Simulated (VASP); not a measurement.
# SnAu (P6_3/mmc) in VASP: a series of runs

Runs on SnAu. Level: PBEsol. Tasks: single point, relaxation of cell and atoms.

Program: VASP 6.6.1. These are calculated values, not measurements. Logs are shortened: lines on timing, memory, paths and dates and some standing lists are left out, and cuts for length are marked.

## (1) The cell of the first run

It takes space group P6_3/mmc (No. 194, hexagonal). Conventional cell: a = 4.377 Å, b = 4.377 Å, c = 5.331 Å, α = 90.00°, β = 90.00°, γ = 120.00°. Sn (site symmetry -6m2) has 6 Au at 2.86 Å and 6 Sn at 3.67 Å within 3.8 Å. Within 3.5 Å of Au (site symmetry -3m) lie 2 Au at 2.67 Å and 6 Sn at 2.86 Å.

## (2) Single point, PBEsol (uniaxial strain along c: -4.0 %)

File INCAR:

```
  PREC = Accurate
  ENCUT = 520
  EDIFF = 1E-6
  ISMEAR = 0
  SIGMA = 0.1
  LREAL = False
  LASPH = True
  NELM = 60
  ALGO = Fast
  ISIF = 2
  LWAVE = False
  LCHARG = True
  GGA = PS
  LELF = True
  LVHAR = True
  NBANDS = 33
```

File KPOINTS:

```
Automatic mesh
0
Gamma
  12 12 10
```

File POSCAR:

```
SnAu
1.0
    4.3772634572      0.0000000000      0.0000000000
   -2.1886317286      3.7908213530      0.0000000000
    0.0000000000      0.0000000000      5.3311762064
Sn Au
2 2
Direct
    0.6666666671      0.3333333329      0.7500000000
    0.3333333329      0.6666666671      0.2500000000
    0.0000000000      0.0000000000      0.5000000000
    0.0000000000      0.0000000000      0.0000000000
```

Potentials or basis: VASP PAW PBE potentials, release 64 (Sn_d, Au).

Command:

```sh
cat potpaw_PBE.64/Sn_d/POTCAR potpaw_PBE.64/Au/POTCAR > POTCAR
mpirun -np 1 vasp_std > vasp.out
```

OUTCAR:

```text
PREC = Accurate
   ENCUT = 520
   EDIFF = 1E-6
   ISMEAR = 0
   LREAL = False
   LASPH = True
   NELM = 60
   ISIF = 2
   GGA = PS

 ion  position               nearest neighbor table
   1  0.667  0.333  0.750-   3 2.86   4 2.86   3 2.86   4 2.86   3 2.86   4 2.86   2 3.67   2 3.67
                             2 3.67   2 3.67   2 3.67   2 3.67
   2  0.333  0.667  0.250-   3 2.86   4 2.86   3 2.86   4 2.86   3 2.86   4 2.86   1 3.67   1 3.67
                             1 3.67   1 3.67   1 3.67   1 3.67
   3  0.000  0.000  0.500-   4 2.67   4 2.67   1 2.86   2 2.86   1 2.86   2 2.86   1 2.86   2 2.86

   4  0.000  0.000  0.000-   3 2.67   3 2.67   1 2.86   2 2.86   1 2.86   2 2.86   1 2.86   2 2.86

  LATTYP: Found a hexagonal cell.
 ALAT       =     4.3772634572
 C/A-ratio  =     1.2179244541

  Lattice vectors:

 A1 = (   4.3772634572,   0.0000000000,   0.0000000000)
 A2 = (  -2.1886317286,   3.7908213530,   0.0000000000)
 A3 = (   0.0000000000,   0.0000000000,   5.3311762064)

Analysis of symmetry for initial positions (statically):
=====================================================================
 Subroutine PRICEL returns:
 Original cell was already a primitive cell.

 Routine SETGRP: Setting up the symmetry group for a
 hexagonal supercell.

 Subroutine GETGRP returns: Found 24 space group operations
 (whereof 12 operations were pure point group operations)
 out of a pool of 24 trial point group operations.

The static configuration has the point symmetry D_3d.
 The point group associated with its full space group is D_6h.

Analysis of symmetry for dynamics (positions and initial velocities):
=====================================================================
 Subroutine PRICEL returns:
 Original cell was already a primitive cell.

 Routine SETGRP: Setting up the symmetry group for a
 hexagonal supercell.

 Subroutine GETGRP returns: Found 24 space group operations
 (whereof 12 operations were pure point group operations)
 out of a pool of 24 trial point group operations.

The dynamic configuration has the point symmetry D_3d.
 The point group associated with its full space group is D_6h.

 Subroutine INISYM returns: Found 24 space group operations
 (whereof 12 operations are pure point group operations),
 and found     1 'primitive' translations

----------------------------------------------------------------------------------------

                                     Primitive cell

  volume of cell :      88.4625

  direct lattice vectors                    reciprocal lattice vectors
     4.377263457  0.000000000  0.000000000     0.228453236  0.131897537  0.000000000
    -2.188631729  3.790821353  0.000000000     0.000000000  0.263795074  0.000000000
     0.000000000  0.000000000  5.331176206     0.000000000  0.000000000  0.187575867

  length of vectors
     4.377263457  4.377263457  5.331176206     0.263795074  0.263795074  0.187575867

  position of ions in fractional coordinates (direct lattice)
     0.666666667  0.333333333  0.750000000
     0.333333333  0.666666667  0.250000000
     0.000000000  0.000000000  0.500000000
     0.000000000  0.000000000  0.000000000

  ion indices of the primitive-cell ions
   primitive index   ion index
                 1           1
                 2           2
                 3           3
                 4           4

----------------------------------------------------------------------------------------

 KPOINTS: Automatic mesh

Automatic generation of k-mesh.
 Grid dimensions read from file:
 generate k-points for:   12   12   10

 Generating k-lattice:

  Cartesian coordinates                     Fractional coordinates (reciprocal lattice)
     0.019037770  0.010991461  0.000000000     0.083333333  0.000000000  0.000000000
     0.000000000  0.021982923  0.000000000     0.000000000  0.083333333  0.000000000
     0.000000000  0.000000000  0.018757587     0.000000000  0.000000000  0.100000000

  Length of vectors
     0.021982923  0.021982923  0.018757587

  Shift w.r.t. Gamma in fractional coordinates (k-lattice)
     0.000000000  0.000000000  0.000000000

 Subroutine IBZKPT returns following result:
 ===========================================

 Found    114 irreducible k-points:

 Following reciprocal coordinates:
            Coordinates               Weight
  0.000000  0.000000  0.000000      1.000000
  0.083333  0.000000  0.000000      6.000000
  0.166667  0.000000  0.000000      6.000000
  0.250000  0.000000  0.000000      6.000000
  0.333333  0.000000  0.000000      6.000000
  0.416667  0.000000  0.000000      6.000000
[... 16 lines left out ...]
  0.250000  0.000000  0.100000     12.000000
  0.333333  0.000000  0.100000     12.000000
 [... further k-points ...]
   k-points           NKPTS =    114   k-points in BZ     NKDIM =    114   number of bands    NBANDS=     33
   number of dos      NEDOS =    301   number of ions     NIONS =      4
   total plane-waves  NPLWV =  51840
   dimension x,y,z NGX =    36 NGY =   36 NGZ =   40
   dimension x,y,z NGXF=    72 NGYF=   72 NGZF=   80
   ions per type =               2   2
   NGX,Y,Z   is equivalent  to a cutoff of  13.67, 13.67, 12.47 a.u.
   NGXF,Y,Z  is equivalent  to a cutoff of  27.35, 27.35, 24.95 a.u.
 SYSTEM =  unknown system
   PREC   = accura    normal or accurate (medium, high low for compatibility)
   ISTART =      0    job   : 0-new  1-cont  2-samecut
   ICHARG =      2    charge: 1-file 2-atom 10-const
   ISPIN  =      1    spin polarized calculation?
   LNONCOLLINEAR =      F non collinear calculations
   LSORBIT =      F    spin-orbit coupling
   LASPH  =      T    aspherical Exc in radial PAW
   ENCUT  =  520.0 eV  38.22 Ry    6.18 a.u.   8.14  8.14  9.91*2*pi/ulx,y,z
   NELM   =     60;   NELMIN=  2; NELMDL= -5     # of ELM steps
   EDIFF  = 0.1E-05   stopping-criterion for ELM
   LREAL  =      F    real-space projection
   EDIFFG = 0.1E-04   stopping-criterion for IOM
   NSW    =      0    number of steps for IOM
   IBRION =     -1    ionic relax: 0-MD 1-quasi-New 2-CG
   NFREE  =      0    steps in history (QN), initial steepest desc. (CG)
   ISIF   =      2    stress and relaxation
   ISYM   =      2    0-nonsym 1-usesym 2-fastsym
   POTIM  = 0.5000    time-step for ionic-motion
   TEBEG  =    0.0;   TEEND  =   0.0 temperature during run
   PSTRESS=    0.0 pullay stress
   NELECT =      50.0000    total number of electrons
   NUPDOWN=      -1.0000    fix difference up-down
   EMIN   =  10.00;   EMAX   =-10.00  energy-range for DOS
   EFERMI =   0.00;   METHOD = LEGACY
   ISMEAR =     0;   SIGMA  =   0.10  broadening in eV -4-tet -1-fermi 0-gaus
   EFERMI_NEDOS =   21; number of points for ismear=-14 and -15
   IALGO  =     68    algorithm
   IMIX   =      4    mixing-type and parameters
     AMIX     =   0.40;   BMIX     =  1.00
     AMIX_MAG =   1.60;   BMIX_MAG =  1.00
  volume/ion in A,a.u.               =      22.12       149.24
  Fermi-wavevector in a.u.,A,eV,Ry     =   1.353563  2.557863 24.927681  1.832133
  Thomas-Fermi vector in A             =   2.480808
   LORBIT       =      0    0 simple, 1 ext, 2 COOP (PROOUT), +10 PAW based schemes
   GGA     = PS    functional components
   LHFCALC =     F    Hartree Fock is set to
   AEXX    =    0.0000 exact exchange contribution
   IVDW    =     0    specifies the selected vdW correction
   LEPSILON=     F    determine dielectric tensor
   LRPA    =     F    only Hartree local field effects (RPA)
 non-spin polarized calculation
 RMM-DIIS sequential band-by-band and
 Gauss-broadening in eV      SIGMA  =   0.10
  energy-cutoff  :      520.00
  volume of cell :       88.46
 maximum number of plane-waves:      2444
 NGX is ok and might be reduce to    36
   NGX = 17   NGY = 17   NGZ = 19

 number of electron      50.0000007 magnetization

 Free energy of the ion-electron system (eV)
  ---------------------------------------------------
  ext. energy  EPLUGINS =         0.00000000
  ---------------------------------------------------
  free energy    TOTEN  =       -17.09089275 eV

  energy without entropy =      -17.08417955  energy(sigma->0) =      -17.08753615

 E-fermi :   8.5849     XC(G=0): -11.3078

 val. band max:        8.5819750259   @ k =   0.5000   0.0000   0.2000
 cond. band min:       8.5900186479   @ k =   0.3333   0.1667   0.3000
 fundamental gap:      0.0080436220
 Fermi energy:         8.5848957005

 k-point     1 :       0.0000    0.0000    0.0000
  band No.  band energies     occupation
      1     -12.9072      2.00000
      2     -12.9072      2.00000
      3     -12.8795      2.00000
      4     -12.8795      2.00000
      5     -12.8730      2.00000
      6     -12.8730      2.00000
[... 25 lines left out ...]
     32      14.5294      0.00000
     33      16.0665      0.00000

 k-point     2 :       0.0833    0.0000    0.0000
  band No.  band energies     occupation
      1     -12.9072      2.00000
      2     -12.9056      2.00000
      3     -12.8814      2.00000
      4     -12.8786      2.00000
      5     -12.8747      2.00000
      6     -12.8721      2.00000
[... 25 lines left out ...]
     32      14.7057      0.00000
     33      15.0946      0.00000

 k-point     3 :       0.1667    0.0000    0.0000
  band No.  band energies     occupation
      1     -12.9072      2.00000
      2     -12.9019      2.00000
      3     -12.8851      2.00000
      4     -12.8774      2.00000
      5     -12.8763      2.00000
      6     -12.8699      2.00000
[... 25 lines left out ...]
     32      15.0585      0.00000
     33      15.2434      0.00000

 k-point     4 :       0.2500    0.0000    0.0000
  band No.  band energies     occupation
      1     -12.9071      2.00000
      2     -12.8985      2.00000
      3     -12.8909      2.00000
      4     -12.8768      2.00000
      5     -12.8730      2.00000
      6     -12.8670      2.00000
[... 673 lines left out ...]
     32      14.9429      0.00000
     33      15.1851      0.00000

 k-point    23 :       0.2500    0.0000    0.1000
  band No.  band energies     occupation
      1     -12.9063      2.00000
      2     -12.8999      2.00000
      3     -12.8885      2.00000
      4     -12.8774      2.00000
      5     -12.8738      2.00000
      6     -12.8662      2.00000
[... 25 lines left out ...]
     32      14.9521      0.00000
     33      15.7200      0.00000

 k-point    24 :       0.3333    0.0000    0.1000
  band No.  band energies     occupation
      1     -12.9061      2.00000
      2     -12.9007      2.00000
      3     -12.8929      2.00000
      4     -12.8747      2.00000
      5     -12.8705      2.00000
      6     -12.8634      2.00000
[... 25 lines left out ...]
     32      14.8847      0.00000
     33      16.0693      0.00000

 [... further k-points ...]
[... 5 lines left out ...]
  --------------------------------------------------------------------------------------
  -------------------------------------------------------------------------------------
  Total        0.2930790      0.2930790      3.6008924      0.0000000      0.0000000      0.0000000
  in kB        5.3080643      5.3080643     65.2171310      0.0000000      0.0000000      0.0000000
  external PRESSURE =      25.2777532 kB  Pullay stress =       0.0000000 kB

 VOLUME and BASIS-vectors are now :
 -----------------------------------------------------------------------------
  energy-cutoff  :      520.00
  volume of cell :       88.46
      direct lattice vectors                 reciprocal lattice vectors
     4.377263457  0.000000000  0.000000000     0.228453236  0.131897537  0.000000000
    -2.188631729  3.790821353  0.000000000     0.000000000  0.263795074  0.000000000
     0.000000000  0.000000000  5.331176206     0.000000000  0.000000000  0.187575867

 POSITION                                       TOTAL-FORCE (eV/Angst)
 -----------------------------------------------------------------------------------
      2.18863      1.26361      3.99838        -0.000000      0.000000      0.000000
     -0.00000      2.52721      1.33279        -0.000000      0.000000      0.000000
      0.00000      0.00000      2.66559         0.000000      0.000000      0.000000
      0.00000      0.00000      0.00000         0.000000      0.000000      0.000000
 -----------------------------------------------------------------------------------
    total drift:                               -0.000001      0.000000      0.000000

  FREE ENERGIE OF THE ION-ELECTRON SYSTEM (eV)
  ---------------------------------------------------
  free  energy   TOTEN  =       -17.0908927498 eV

  energy  without entropy=      -17.0841795511  energy(sigma->0) =      -17.08753615
```

Wall time 3.7 min (1 thread of Intel Xeon 6975P-C (Granite Rapids), shared host); peak memory 0.42 GiB.

What came out:

* Free energy: -17.0909 eV
* Pressure: 2.5 GPa
* Band gap on the k mesh: zero (band 25 reaches 11.10 eV, above the bottom of band 26 at 6.31 eV)

Caveat: the cell differs from its parent crystal (uniaxial strain along c: -4.0 %); the PAW data sets were made with another functional, which shifts forces and pressure a little; spin-orbit coupling is left out, which moves the levels of the heavy elements.

(Continued in part 2 of 2.)
